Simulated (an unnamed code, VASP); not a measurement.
# Si3N4: VASP beside the unnamed code, part 2 of 2

Aim: how closely do two programs agree when they are given the same cell, functional and k mesh? The cell is taken from a series of runs on this material, whose earlier steps may have relaxed, scaled, displaced or heated it; both programs get it as it stands.

VASP 6.6.1 and the unnamed code.

So far. Step 2 (VASP: single point, HSE06): The run ends at a pressure of -6.46 GPa, with forces up to 0.050 eV/Å.

## Step 3: unnamed code: single point, HSE06

Level of this step: the unnamed code beside VASP: Kohn-Sham DFT, plane waves, HSE06 (unnamed code).

The unnamed code runs on its PAW soft_1 files.

The same cell, functional and mesh now go to the unnamed code, which takes its cutoff from its data sets.

input.yaml

```yaml
crystal:
  lattice:
    - [7.6044, 0.0, 0.0]
    - [-3.8022, 6.5856035805, 0.0]
    - [0.0, 0.0, 2.964426]
  atoms:
    - { symbol: Si, position: [0.7688626153, 0.1741273864, 0.25] }
    - { symbol: Si, position: [0.594735229, 0.7688626153, 0.75] }
    - { symbol: Si, position: [0.8258726136, 0.594735229, 0.25] }
    - { symbol: Si, position: [0.2311373847, 0.8258726136, 0.75] }
    - { symbol: Si, position: [0.405264771, 0.2311373847, 0.25] }
    - { symbol: Si, position: [0.1741273864, 0.405264771, 0.75] }
    - { symbol: "N", position: [0.0318549608, 0.329878887, 0.25] }
    - { symbol: "N", position: [0.7019760737, 0.0318549608, 0.75] }
    - { symbol: "N", position: [0.670121113, 0.7019760737, 0.25] }
    - { symbol: "N", position: [0.9681450392, 0.670121113, 0.75] }
    - { symbol: "N", position: [0.2980239263, 0.9681450392, 0.25] }
    - { symbol: "N", position: [0.329878887, 0.2980239263, 0.75] }
    - { symbol: "N", position: [0.6666666667, 0.3333333333, 0.25] }
    - { symbol: "N", position: [0.3333333333, 0.6666666667, 0.75] }
kpoints:
  mp_grid: { grid: [3, 3, 4] }
  band_path:
    path:
      - [0.0, 0.0, 0.0]
      - [0.5, 0.0, 0.0]
      - [0.33333333, 0.33333333, 0.0]
      - [0.0, 0.0, 0.5]
      - [0.5, 0.0, 0.5]
      - [0.33333333, 0.33333333, 0.5]
      - [0.0, 0.0, 0.15]
    npoints: 1
hamiltonian:
  xc: hse06
  pseudopotentials: { kind: paw, paw: { folder: soft_1 } }
scf:
  occupations: { method: fixed }
  n_extra_bands: 8
output:
  eigenvalues: true
  write_density: true
  write_potential: true
  elf: true
  volumetric_format: npy
```

Run with:

```bash
> dft run input.yaml --threads 3 --pin off --max-ram 92160MiB --backend cuda --events-out ev --progress --plain --runs-dir out --devices 1 --max-vram 13GiB
```

Numbers of over 12 decimals in the logs are rounded to 6 here.

What it wrote:

```text
scf.n_extra_bands = 8 over 32 filled bands (N_el = 64.0): the run solves 40 bands
GPUs: using 1 of 1 available (devices: 1).
Engine: dft, x86_64-unknown-linux-gnu
Pseudopotentials: kind: paw
Pseudopotential: Si, paw, valence charge 4, recommended cutoff 420 eV (normal), soft_1/Si.paw
Pseudopotential: N, paw, valence charge 5, recommended cutoff 420 eV (normal), soft_1/N.paw
Functional definition: HSE06
  parameter a = 0.25
  parameter omega = 0.11/bohr
  exchange = pbe_x - a*pbe_x_sr(omega) + a*exact_x_sr(omega)
  correlation = pbe_c
davidson cushion auto → on  (no smearing: the cushion is to keep the highest requested band from converging to the state above it; pin scf.eigensolver.cushion to override)
device memory: the entry about to start is reckoned to put 2.1 GiB on a device that reports 55.2 GiB free (of which the cap on the GPU budget leaves the run 13.0 GiB)
GPU FFT provider: cuFFT
GPU libraries: cuBLAS 13.8.2, cuFFT 12.4.0, cuSOLVER 12.3.4
Crystal: 14 atoms, lattice volume = 148.457 Å³
Basis set: ecut = 420 eV, 2883 PW (Γ)
Bands: 40, of which v1, the nominal top of the filled ones, is band 32 counted from 1 (31 counted from 0)
Symmetry: 12 space group operations
Space group: P63/m (ITA 176), of the structure as read, at distance tolerance 5.3e-5 Å
k-points: 9 of 36
Non-local potential: Si, projectors of the file, l = 0: 2, l = 1: 2, l = 2: 1
Non-local potential: N, projectors of the file, l = 0: 2, l = 1: 2, l = 2: 1
PAW form: soft (Blöchl's): semilocal exchange-correlation on the pseudo side does not see the compensation charge
PAW frozen core: Si, regenerated for the run's functional, and the local potential with it (the file was generated under x = pbe(κ = 0.804, μ = 0.219515), c = pbe(β = 0.066725))
PAW frozen core: N, regenerated for the run's functional, and the local potential with it (the file was generated under x = pbe(κ = 0.804, μ = 0.219515), c = pbe(β = 0.066725))
PAW one-centre angular grid: Si, 110 points (default); XC on 64 Gauss nodes
PAW one-centre angular grid: N, 110 points (default); XC on 64 Gauss nodes
Initial density: superposition of atomic densities (chi_scale 0.1, normalization cell, long waves kept (reshape's long-wave potential 0.01 eV rms))
Initial wavefunctions: pseudopotential atomic-orbital guess
GPU buffer pool allocated for 58320 grid points (all kernels)
GPU transforms: local potential and band sums: pruned to the plane-wave sphere, on 54×54×20
Functional: x = pbe(κ = 0.804, μ = 0.219515), c = pbe(β = 0.066725), warm-up for x = pbe(κ = 0.804, μ = 0.219515) + 0.25 (exact − pbe) at short range (hse, ω = 0.207870 Å⁻¹), c = pbe(β = 0.066725); HSE06 as pw.x's `hse` composes it (authors' and Libxc's form: `xc: wpbeh`)
SCF iter   1: F=—  HF=-6912.940560 eV  |F-HF|=—  |Δ(HF+E_count)|=         —  Δρ=1.53e-1  dr2=3.68e1  ethr=1.00e-1  ⟨swp⟩=4.4  Hψ=1384  notcnv=0
preconditioner: auto → none  [insulator: Δε(μ)=5.762 eV  Ē_g=14.497 eV  n_scr=32 (ndim 8)  ℏωp=24.4 eV  f_vac=0.008]
SCF iter   2: F=—  HF=-6902.650133 eV  |F-HF|=—  |Δ(HF+E_count)|=    1.03e1  Δρ=6.99e-2  dr2=3.76e0  ethr=5.75e-2  ⟨swp⟩=3.2  Hψ=1074  notcnv=0
SCF iter   3: F=—  HF=-6901.724107 eV  |F-HF|=—  |Δ(HF+E_count)|=   9.26e-1  Δρ=2.59e-2  dr2=4.18e-1  ethr=5.88e-3  ⟨swp⟩=3.0  Hψ=1021  notcnv=0
iter 4 solved again at ethr=3.24e-5 eV; its pass at ethr=6.54e-4 eV (dr2=2.07e-2 eV) is discarded
SCF iter   4: F=—  HF=-6901.742039 eV  |F-HF|=—  |Δ(HF+E_count)|=   1.79e-2  Δρ=4.27e-3  dr2=2.72e-2  ethr=3.24e-5  ⟨swp⟩=5.4  Hψ=1915  notcnv=0  defer=2
eigensolver tolerance schedule calibrated: the retry pair's looser diagonalisation under-reported the residual by θ = 0.24 (0.18/decade); ethr = c·dr2/N_el runs at the constant in force after the calibration composes with the one it found (an armed cap, an earlier calibration), c = 3.0e-2
SCF iter   5: F=—  HF=-6901.734450 eV  |F-HF|=—  |Δ(HF+E_count)|=   7.59e-3  Δρ=2.37e-3  dr2=5.49e-3  ethr=1.28e-5  ⟨swp⟩=4.3  Hψ=1109  notcnv=0
SCF iter   6: F=-6901.732211 eV  HF=-6901.732883 eV  |F-HF|=6.73e-4  |Δ(HF+E_count)|=   1.57e-3  Δρ=6.64e-4  dr2=7.82e-4  ethr=2.58e-6  ⟨swp⟩=4.4  Hψ=1289  notcnv=0
SCF 1 stopped early in 6 iterations: F = -6901.732211 eV  dr2 = 7.82e-4
  greatest PAW one-centre occupation: 0.793 electrons in one spin orbital (limit 2), on the N atom at site 13 (counted from 0), in its partial waves of l = 0
device memory: the entry about to start is reckoned to put 2.8 GiB on a device that reports 49.7 GiB free (of which the cap on the GPU budget leaves the run 13.0 GiB)
GPU FFT provider: cuFFT
GPU libraries: cuBLAS 13.8.2, cuFFT 12.4.0, cuSOLVER 12.3.4
Initial density: handed on by an earlier stage of this run
Initial wavefunctions: those handed on with the density
GPU buffer pool allocated for 58320 grid points (all kernels)
GPU transforms: local potential and band sums: pruned to the plane-wave sphere, on 54×54×20
Functional: x = pbe(κ = 0.804, μ = 0.219515) + 0.25 (exact − pbe) at short range (hse, ω = 0.207870 Å⁻¹), c = pbe(β = 0.066725); HSE06 as pw.x's `hse` composes it (authors' and Libxc's form: `xc: wpbeh`)
Exchange kernel: α = 0.2500, screened, ω = 0.2079 Å⁻¹, Wigner–Seitz truncation, v(0) = 1021.5435 eV·Å³, q-mesh 3×3×4, nearest image of the exchange supercell L = 11.86 Å, pair-density grid 40×40×18, without the augmentation charges, whose exchange is taken in its separable form by FFT convolution over the k-point mesh (sized by the pseudopotential files, 45×45×20 at the most), smooth part of the exact exchange by density-matrix convolution in up to 1.93 GiB of GPU memory as planned if the GPU has room (build and FFT work areas not counted)
Frozen-core exchange: fock
SCF iter   1: F=—  HF=-6904.966967 eV  |F-HF|=—  |Δ(HF+E_count)|=         —  Δρ=6.80e-3  dr2=4.03e-2  ethr=1.22e-5  ⟨swp⟩=7.6  Hψ=1915  notcnv=0
preconditioner: auto → none  [insulator: Δε(μ)=5.427 eV  Ē_g=15.320 eV  n_scr=32 (ndim 8)  ℏωp=24.4 eV  f_vac=0.034]
SCF iter   2: F=—  HF=-6904.950983 eV  |F-HF|=—  |Δ(HF+E_count)|=   1.60e-2  Δρ=1.80e-3  dr2=4.65e-3  ethr=1.22e-5  ⟨swp⟩=3.6  Hψ=1143  notcnv=0
SCF iter   3: F=—  HF=-6904.973008 eV  |F-HF|=—  |Δ(HF+E_count)|=   2.20e-2  Δρ=1.01e-3  dr2=8.23e-4  ethr=1.27e-6  ⟨swp⟩=4.4  Hψ=1461  notcnv=0
SCF iter   4: F=—  HF=-6904.972735 eV  |F-HF|=—  |Δ(HF+E_count)|=   2.72e-4  Δρ=2.13e-4  dr2=1.17e-4  ethr=3.67e-7  ⟨swp⟩=4.0  Hψ=1184  notcnv=0
SCF iter   5: F=—  HF=-6904.973115 eV  |F-HF|=—  |Δ(HF+E_count)|=   3.79e-4  Δρ=1.59e-4  dr2=3.45e-5  ethr=3.69e-8  ⟨swp⟩=5.3  Hψ=1447  notcnv=0
SCF iter   6: F=-6904.973103 eV  HF=-6904.973104 eV  |F-HF|=8.51e-7  |Δ(HF+E_count)|=   1.08e-5  Δρ=4.45e-5  dr2=3.34e-6  ethr=1.55e-8  ⟨swp⟩=3.3  Hψ=1140  notcnv=0
SCF 2 stopped early in 6 iterations: F = -6904.973103 eV  dr2 = 3.34e-6
  greatest PAW one-centre occupation: 0.794 electrons in one spin orbital (limit 2), on the N atom at site 13 (counted from 0), in its partial waves of l = 0
hybrid outer 1: dexx = +2.606e-2 eV, tail = 3.45e-5 eV
GPU FFT provider: cuFFT
GPU libraries: cuBLAS 13.8.2, cuFFT 12.4.0, cuSOLVER 12.3.4
GPU buffer pool allocated for 58320 grid points (all kernels)
GPU transforms: local potential and band sums: pruned to the plane-wave sphere, on 54×54×20
Exchange kernel: α = 0.2500, screened, ω = 0.2079 Å⁻¹, Wigner–Seitz truncation, v(0) = 1021.5435 eV·Å³, q-mesh 3×3×4, nearest image of the exchange supercell L = 11.86 Å, pair-density grid 40×40×18, without the augmentation charges, whose exchange is taken in its separable form by FFT convolution over the k-point mesh (sized by the pseudopotential files, 45×45×20 at the most), smooth part of the exact exchange by density-matrix convolution in up to 1.93 GiB of GPU memory as planned if the GPU has room (build and FFT work areas not counted)
Frozen-core exchange: fock
SCF iter   1: F=—  HF=-6904.972894 eV  |F-HF|=—  |Δ(HF+E_count)|=         —  Δρ=4.48e-5  dr2=2.65e-6  ethr=2.69e-7  ⟨swp⟩=4.0  Hψ=903  notcnv=0
preconditioner: auto → none  [insulator: Δε(μ)=5.426 eV  Ē_g=15.331 eV  n_scr=32 (ndim 8)  ℏωp=24.4 eV  f_vac=0.035]
iter 2 solved again at ethr=1.45e-10 eV; its pass at ethr=3.78e-9 eV (dr2=9.30e-8 eV) is discarded
SCF iter   2: F=—  HF=-6904.972893 eV  |F-HF|=—  |Δ(HF+E_count)|=   3.53e-7  Δρ=1.12e-5  dr2=1.33e-7  ethr=1.45e-10  ⟨swp⟩=3.0  Hψ=2025  notcnv=0
SCF iter   3: F=-6904.972893 eV  HF=-6904.972893 eV  |F-HF|=1.79e-8  |Δ(HF+E_count)|=   2.52e-8  Δρ=4.58e-6  dr2=5.29e-8  ethr=1.45e-10  ⟨swp⟩=3.3  Hψ=1123  notcnv=0
SCF 3 converged in 3 iterations: F = -6904.972893 eV  dr2 = 5.29e-8
hybrid outer 2: dexx = +3.120e-7 eV, tail = 1.14e-7 eV, Δε = 1.91e-3 eV (about 1.29e-4 eV left of the loop's levels)
device memory: the entry about to start is reckoned to put 0.8 GiB on a device that reports 55.1 GiB free (of which the cap on the GPU budget leaves the run 13.0 GiB)
NSCF: frozen V_eff on 7 k-points
hybrid SCF converged: 2 outer / 9 inner (+6 warm-up), last move |dexx| = 3.12e-7 eV, tail = 1.14e-7 eV
Stability not checked: this state was not tested for a lower state beside it, because the functional holds exact exchange (a hybrid, or Hartree-Fock), whose exchange loop this test does not read (fock_operator; see scf.lower_state_search)
Free energy (F): -6904.972894 eV
Frozen-core exchange: fock
Harris-Foulkes:  -6904.972894 eV  (|F-HF|=1.79e-8)
Internal energy: -6904.972894 eV  (E = F + TS)
E sigma→0 (E₀):  -6904.972894 eV
Fermi energy:    7.098762 eV
--- Per-component energies (eV) ---
  E_band       = -41.476265
  E_kinetic    = 1331.114414
  E_local      = -2026.490313  (includes V_loc(G=0)·N_el)
  E_nonlocal   = 394.735602
  E_hartree    = 718.595311
  E_xc         = -668.309827
  E_vxc        = -727.333973  (∫ρ·V_xc dr)
  E_exx        = -148.920578  (= α·E_x^exact, valence–valence)
  E_paw        = -4109.602544  (= ΣΔE_a)
  E_vpaw       = -152.863161  (= ΣTr[D̂ρ^β])
  E_aug_tail   = 0.007530  (compensation charges beyond the density's cutoff)
  E_ewald      = -2395.570618
  E_core_change = -0.531871  (= ΣΔE_core)
  E_smearing   = -0.000000  (= −TS)
  E_closure    = -0.000000  (closes the sum)
  Σ components = -6904.972894   (vs F -6904.972894, Δ=0.00e0)
--- Band table (eV; the first three rows and the last of 9) ---
  k-point 0: bands = [... 28 lower, 5.8649, 6.5293, 6.7558, 6.8064, 12.5244, 13.0576, 13.1862, 13.1862, ... 4 higher]
  k-point 1: bands = [... 28 lower, 5.5265, 5.7973, 5.7973, 7.0988, 14.3318, 14.3318, 14.9872, 15.3319, ... 4 higher]
  k-point 2: bands = [... 28 lower, 5.4310, 5.4310, 5.7835, 5.7835, 13.3226, 13.3226, 13.3226, 13.3226, ... 4 higher]
  k-point 8: bands = [... 28 lower, 5.6800, 5.6800, 6.0155, 6.0155, 13.7208, 13.7208, 14.4557, 14.4557, ... 4 higher]
```

The job ended after 24 s (1 × NVIDIA H100 80GB HBM3 (shared by up to 6 runs) with 3 threads of AMD EPYC 7R13 (Zen 3), shared host; peak memory 1.4 GiB).

In the SCF lines HF is the Harris–Foulkes energy and dr2 the Hartree energy of the density residual, in eV; the loop may stop once dr2 is under the threshold and the program's other checks hold. Hψ counts applications of the Hamiltonian.

## Step 4: Differences

Known differences besides the potentials themselves: exact exchange at q = 0 is treated differently, which shows on coarse meshes; VASP keeps PBE cores, the unnamed code makes them for the functional; fixed occupations in the unnamed code, narrow Gaussian smearing in VASP; the cutoff is 420 eV in the unnamed code and 520 eV in VASP; VASP takes a coarser grid for exact exchange (PRECFOCK = Fast). Total energies have different zeros and are not compared.

The two programs side by side:

```tsv
quantity	unnamed code	VASP	difference
gap on the k mesh (eV)	5.426	5.417	+0.009
```

A gap on the mesh is an upper bound, since the band edges may lie between its points.

## Step 5: Summary of results

| Quantity | Value |
| --- | --- |
| difference in gap on the k mesh (single point, HSE06) | 0.0086 eV |

**Reading.** The difference in gap on the k mesh is 0.0086 eV (single point, HSE06), within the 0.08 eV picked in this series as the mark of a large difference. How closely two codes agree says nothing of how well the functional describes the real material.

[Lines on the potential files, build, host, timing and source positions are cut from VASP's logs without a mark.]

[Logs are printed without paths, hosts, clocks, repeated set-up lines and the standing remarks that a program may print on its own settings, such as how far it seeks lower states.]

[Hosts, paths, dates, database ids (printed as entryN), source tags and the programs' standing remarks are cut or masked in the printed files.]

[VASP runs that did not converge can be left out without a line of their own.]
